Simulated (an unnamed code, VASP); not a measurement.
# BCl3 (P6_3/m): VASP beside the unnamed code

One calculation is typed for both programs; each brings its own data sets. How far apart do they land? The two relaxations start from unlike cells of this crystal (the structure described is the unnamed code's start), so only their ends are compared.

Calculated with the unnamed code; plane waves, with VASP 6.6.1 beside it; PBE.

**1. Set-up**

It takes space group P6_3/m (No. 176, hexagonal). The conventional cell has a = 6.182 Å, b = 6.182 Å, c = 6.646 Å, α = 90.00°, β = 90.00°, γ = 120.00°. Nearest to B lie 3 Cl at 1.74 Å. Nearest to Cl lie 1 B at 1.74 Å. Farther neighbours and most contacts between anions are not listed.

As a file:

```xyz
8
Lattice="6.1825 0.0000 0.0000 -3.0912 5.3542 0.0000 0.0000 0.0000 6.6460" Properties=species:S:1:pos:R:3 pbc="T T T"
B     0.0000    3.5694    1.6615
B     3.0912    1.7847    4.9845
Cl   -0.7860    2.0190    1.6615
Cl    4.0410    0.3288    4.9845
Cl    1.3554    1.6902    4.9845
Cl    1.7358    3.6640    1.6615
Cl   -0.9498    5.0254    1.6615
Cl    3.8773    3.3352    4.9845
```

**2. VASP: relaxation of cell and atoms, PBE**

The relaxed volume is the usual yardstick between codes: in a stiff, nearly cubic crystal its relative difference is about their pressure difference at one cell divided by the bulk modulus.

Lines of VASP's logs that name or quote its potential files are left out.

Input file INCAR:

```
SYSTEM = BCl3
PREC = Accurate
ENCUT = 500
EDIFF = 1E-07
NELM = 120
ISMEAR = -1
SIGMA = 0.01
LREAL = .FALSE.
ALGO = Normal
GGA = PE
NBANDS = 32
LORBIT = 11
LWAVE = .FALSE.
LCHARG = .FALSE.
ISIF = 3
IBRION = 2
NSW = 80
EDIFFG = -0.005
LASPH = .TRUE.
GGA_COMPAT = .FALSE.
NELMIN = 4
EFERMI = MIDGAP
KPAR = 2
```

Input file POSCAR:

```
BCl3
1.0
    6.5317169775      0.0000005959      0.0000000000
   -3.2658595901      5.6566330594      0.0000000000
    0.0000000000      0.0000000000      7.5299402149
B Cl
2 6
Direct
    0.3333334184      0.6666667289      0.2500000000
    0.6666667434      0.3333332711      0.7500000000
    0.0762146757      0.3905296964      0.2500000000
    0.6856849538      0.0762147396      0.7500000000
    0.3905298153      0.3143151436      0.7500000000
    0.6094703464      0.6856848564      0.2500000000
    0.3143150462      0.9237852604      0.2500000000
    0.9237854860      0.6094703036      0.7500000000
```

Input file KPOINTS:

```
Automatic mesh
0
Gamma
5 5 4
0 0 0
```

The projector-augmented-wave data sets are B and Cl (PBE family, release 64).

Run with:

```console
$ mpirun -np 2 vasp_std
```

Numbers of over 12 decimals in the logs are rounded to 6 here.

Output:

```text
[banner, memory and clock lines left out]
running    2 mpi-ranks, on    1 nodes
 distrk:  each k-point on    1 cores,    2 groups
 distr:  one band on    1 cores,    1 groups

 POSCAR found type information on POSCAR B Cl
 POSCAR found :  2 types and       8 ions
 LDA part: xc-table for (Slater+PW92), standard interpolation
 POSCAR, INCAR and KPOINTS ok, starting setup
 FFT: planning ... GRIDC
 FFT: planning ... GRID_SOFT
 FFT: planning ... GRID
 WAVECAR not read
 entering main loop
       N       E                     dE             d eps       ncg     rms          rms(c)
DAV:   1     0.362256719504E+03    0.36226E+03   -0.18964E+04   960   0.119E+03
DAV:   2     0.780071331300E+01   -0.35446E+03   -0.34273E+03  1336   0.234E+02
DAV:   3    -0.322225384735E+02   -0.40023E+02   -0.39838E+02  1176   0.920E+01
DAV:   4    -0.329946392419E+02   -0.77210E+00   -0.77049E+00  1184   0.150E+01
DAV:   5    -0.330158747602E+02   -0.21236E-01   -0.21229E-01  1160   0.257E+00    0.198E+01
DAV:   6    -0.323793157864E+02    0.63656E+00   -0.10801E+00  1176   0.481E+00    0.994E+00
DAV:   7    -0.322867810515E+02    0.92535E-01   -0.74600E-01  1200   0.370E+00    0.347E+00
DAV:   8    -0.322887494835E+02   -0.19684E-02   -0.36503E-02  1160   0.105E+00    0.939E-01
DAV:   9    -0.322854443632E+02    0.33051E-02   -0.11859E-02  1200   0.491E-01    0.642E-01
DAV:  10    -0.322857457305E+02   -0.30137E-03   -0.26328E-03  1248   0.246E-01    0.156E-01
DAV:  11    -0.322857143758E+02    0.31355E-04   -0.12758E-04  1200   0.588E-02    0.176E-02
DAV:  12    -0.322857292049E+02   -0.14829E-04   -0.22407E-05  1200   0.269E-02    0.982E-03
DAV:  13    -0.322857330028E+02   -0.37980E-05   -0.53858E-06  1200   0.130E-02    0.874E-03
DAV:  14    -0.322857340336E+02   -0.10308E-05   -0.17240E-06  1200   0.568E-03    0.115E-02
DAV:  15    -0.322857340166E+02    0.16963E-07   -0.71719E-08   840   0.171E-03
   1 F= -.32285734E+02 E0= -.32285734E+02  d E =-.322857E+02
 curvature:   0.00 expect dE= 0.000E+00 dE for cont linesearch  0.000E+00
 trial: gam= 0.00000 g(F)=  0.166E-04 g(S)=  0.903E-05 ort = 0.000E+00 (trialstep = 0.100E+01)
 search vector abs. value=  0.256E-04
 bond charge predicted
       N       E                     dE             d eps       ncg     rms          rms(c)
DAV:   1    -0.322857611422E+02   -0.27109E-04   -0.22121E-03  1128   0.228E-01    0.722E-02
DAV:   2    -0.322857326390E+02    0.28503E-04   -0.16326E-04  1128   0.698E-02    0.159E-02
DAV:   3    -0.322857291355E+02    0.35035E-05   -0.17110E-05  1192   0.170E-02    0.791E-03
DAV:   4    -0.322857297786E+02   -0.64311E-06   -0.91195E-07  1152   0.461E-03    0.454E-03
DAV:   5    -0.322857312113E+02   -0.14327E-05   -0.61992E-07  1192   0.348E-03    0.193E-03
DAV:   6    -0.322857316113E+02   -0.40002E-06   -0.41122E-08   712   0.109E-03    0.536E-04
DAV:   7    -0.322857317065E+02   -0.95205E-07   -0.42165E-09   632   0.428E-04
   2 F= -.32285732E+02 E0= -.32285732E+02  d E =0.231013E-05
 trial-energy change:    0.000002  1 .order    0.000004   -0.000026    0.000033
 step:   0.4727(harm=  0.4363)  dis= 0.00017  next Energy=   -32.285740 (dE=-0.621E-05)
 bond charge predicted
       N       E                     dE             d eps       ncg     rms          rms(c)
DAV:   1    -0.322857500069E+02   -0.18396E-04   -0.62058E-04  1120   0.121E-01    0.367E-02
DAV:   2    -0.322857435047E+02    0.65022E-05   -0.45934E-05  1104   0.370E-02    0.911E-03
DAV:   3    -0.322857422090E+02    0.12957E-05   -0.46588E-06  1192   0.890E-03    0.457E-03
DAV:   4    -0.322857413042E+02    0.90479E-06   -0.25459E-07   904   0.250E-03    0.234E-03
DAV:   5    -0.322857404200E+02    0.88425E-06   -0.21498E-07   760   0.211E-03    0.944E-04
DAV:   6    -0.322857402308E+02    0.18918E-06   -0.25491E-08   592   0.946E-04    0.379E-04
DAV:   7    -0.322857401576E+02    0.73156E-07   -0.50854E-09   576   0.433E-04
   3 F= -.32285740E+02 E0= -.32285740E+02  d E =-.614101E-05
 curvature:  -0.22 expect dE=-0.164E-05 dE for cont linesearch -0.444E-07
 trial: gam= 0.38320 g(F)=  0.356E-05 g(S)=  0.397E-05 ort =-0.229E-05 (trialstep = 0.895E+00)
 search vector abs. value=  0.954E-05
 reached required accuracy - stopping structural energy minimisation
```

Parts of OUTCAR (step 2):

```text
ion  position               nearest neighbor table
   1  0.333  0.667  0.250-   7 1.74   6 1.74   3 1.74
   2  0.667  0.333  0.750-   4 1.74   5 1.74   8 1.74
   3  0.076  0.391  0.250-   1 1.74
   4  0.686  0.076  0.750-   2 1.74
   5  0.391  0.314  0.750-   2 1.74
   6  0.609  0.686  0.250-   1 1.74
   7  0.314  0.924  0.250-   1 1.74
   8  0.924  0.609  0.750-   2 1.74

  LATTYP: Found a hexagonal cell.
 ALAT       =     6.5317169775
 C/A-ratio  =     1.1528270807

 Subroutine GETGRP returns: Found 12 space group operations
 (whereof  6 operations were pure point group operations)

The static configuration has the point symmetry S_6 .
 The point group associated with its full space group is C_6h.

 Found     15 irreducible k-points:

   k-points           NKPTS =     15   k-points in BZ     NKDIM =     15   number of bands    NBANDS=     32

   dimension x,y,z NGX =    48 NGY =   48 NGZ =   56
   dimension x,y,z NGXF=    96 NGYF=   96 NGZF=  112

   ENCUT  =  500.0 eV  36.75 Ry    6.06 a.u.  11.91 11.91 13.73*2*pi/ulx,y,z

   NELECT =      48.0000    total number of electrons

 k-points in reciprocal lattice and weights: Automatic mesh
   0.00000000  0.00000000  0.00000000       0.010
   0.20000000  0.00000000  0.00000000       0.060
   0.40000000 -0.00000000  0.00000000       0.060
   0.20000000  0.20000000  0.00000000       0.060
   0.40000000  0.20000000  0.00000000       0.060
   0.00000000  0.00000000  0.25000000       0.020
   0.20000000  0.00000000  0.25000000       0.120
   0.40000000 -0.00000000  0.25000000       0.120
   0.20000000  0.20000000  0.25000000       0.120
[...]
0.20000000  0.20000000  0.50000000       0.060
   0.40000000  0.20000000  0.50000000       0.060

 average (electrostatic) potential at core
       1 -35.3334       2 -35.3334       3 -96.9081       4 -96.9081       5 -96.9081
       6 -96.9081       7 -96.9081       8 -96.9081

 E-fermi :  -0.6018

 k-point     1 :       0.0000    0.0000    0.0000
  band No.  band energies     occupation
    ...
     20      -3.7689      2.00000
     21      -3.6988      2.00000
     22      -3.6988      2.00000
     23      -3.3037      2.00000
     24      -3.2353      2.00000
     25       1.7900      0.00000
     26       1.8843      0.00000
     27       2.9846      0.00000
     28       4.6760      0.00000
     29       5.5929      0.00000
    ...

 k-point     2 :       0.2000    0.0000    0.0000
  band No.  band energies     occupation
    ...
     20      -3.7754      2.00000
     21      -3.7475      2.00000
     22      -3.7218      2.00000
     23      -3.1922      2.00000
     24      -3.1471      2.00000
     25       1.8393      0.00000
     26       1.9284      0.00000
     27       3.2941      0.00000
     28       4.7258      0.00000
     29       5.0294      0.00000
    ...

 k-point     3 :       0.4000   -0.0000    0.0000
  band No.  band energies     occupation
    ...
     20      -3.8716      2.00000
     21      -3.7328      2.00000
     22      -3.6831      2.00000
     23      -3.0374      2.00000
     24      -3.0191      2.00000
     25       1.9239      0.00000
     26       2.0002      0.00000
     27       3.9536      0.00000
     28       4.5508      0.00000
     29       4.6193      0.00000
    ...

  Total        0.0154396      0.0154396     -0.0134674     -0.0000007      0.0000000      0.0000000
  in kB        0.0889303      0.0889303     -0.0775705     -0.0000039      0.0000000      0.0000000
  external PRESSURE =       0.0334300 kB  Pullay stress =       0.0000000 kB

  energy-cutoff  :      500.00
  volume of cell :      278.16
      direct lattice vectors                 reciprocal lattice vectors
     6.531240789  0.000000608  0.000000000     0.153110256  0.088398274  0.000000000
    -3.265621506  5.656220662  0.000000000    -0.000000016  0.176796488  0.000000000
     0.000000000  0.000000000  7.529645340     0.000000000  0.000000000  0.132808380

 POSITION                                       TOTAL-FORCE (eV/Angst)
 -----------------------------------------------------------------------------------
     -0.00000      3.77081      1.88241         0.000000     -0.000000      0.000000
      3.26562      1.88541      5.64723        -0.000000     -0.000000      0.000000
     -0.77741      2.20902      1.88241         0.002541     -0.002419      0.000000
      4.22947      0.43126      5.64723         0.003366      0.000991      0.000000
      1.52437      1.77777      5.64723        -0.000825     -0.003410      0.000000
      1.74125      3.87845      1.88241         0.000825      0.003410      0.000000
     -0.96385      5.22496      1.88241        -0.003366     -0.000991      0.000000
      4.04303      3.44720      5.64723        -0.002541      0.002419     -0.000000
 -----------------------------------------------------------------------------------
    total drift:                               -0.001321      0.001009      0.000207

  FREE ENERGIE OF THE ION-ELECTRON SYSTEM (eV)
  ---------------------------------------------------
  free  energy   TOTEN  =       -32.2857401576 eV

  energy  without entropy=      -32.2857401576  energy(sigma->0) =      -32.28574016

 reached required accuracy - stopping structural energy minimisation

 total charge
# of ion       s       p       d       tot
------------------------------------------
    1        0.677   1.158   0.000   1.834
    2        0.677   1.158   0.000   1.834
    3        1.603   3.556   0.000   5.159
    4        1.603   3.556   0.000   5.159
    5        1.603   3.556   0.000   5.159
    6        1.603   3.556   0.000   5.159
    7        1.603   3.556   0.000   5.159
    8        1.603   3.556   0.000   5.159
--------------------------------------------------
tot         10.972  23.651   0.000  34.623

[... 3 further parts left out ...]
```

CONTCAR:

```
BCl3
   1.00000000000000
     6.5312407887783461    0.0000006080668921    0.0000000000000000
    -3.2656215061480021    5.6562206616718891    0.0000000000000000
     0.0000000000000000    0.0000000000000000    7.5296453401160557
  B               Cl
     2     6
Direct
     0.3333334184000023    0.6666667288999975    0.2500000000000000
     0.6666667434000004    0.3333332711000025    0.7500000000000000
     0.0762450212012043    0.3905477360304810    0.2500000000000000
     0.6856972596707226    0.0762450851011995    0.7500000000000000
     0.3905478549304788    0.3143028377292756    0.7500000000000000
     0.6094523067695221    0.6856971622707243    0.2500000000000000
     0.3143027403292774    0.9237549148988005    0.2500000000000000
     0.9237551404987966    0.6094522639695190    0.7500000000000000
```

(Part 1 of 2 ends here.)

[Lines on the potential files, build, host, timing and source positions are cut from VASP's logs without a mark.]

[Logs are printed without paths, hosts, clocks, repeated set-up lines and the standing remarks that a program may print on its own settings, such as how far it seeks lower states.]

[Hosts, paths, dates, database ids (printed as entryN), source tags and the programs' standing remarks are cut or masked in the printed files.]

[VASP runs that did not converge can be left out without a line of their own.]
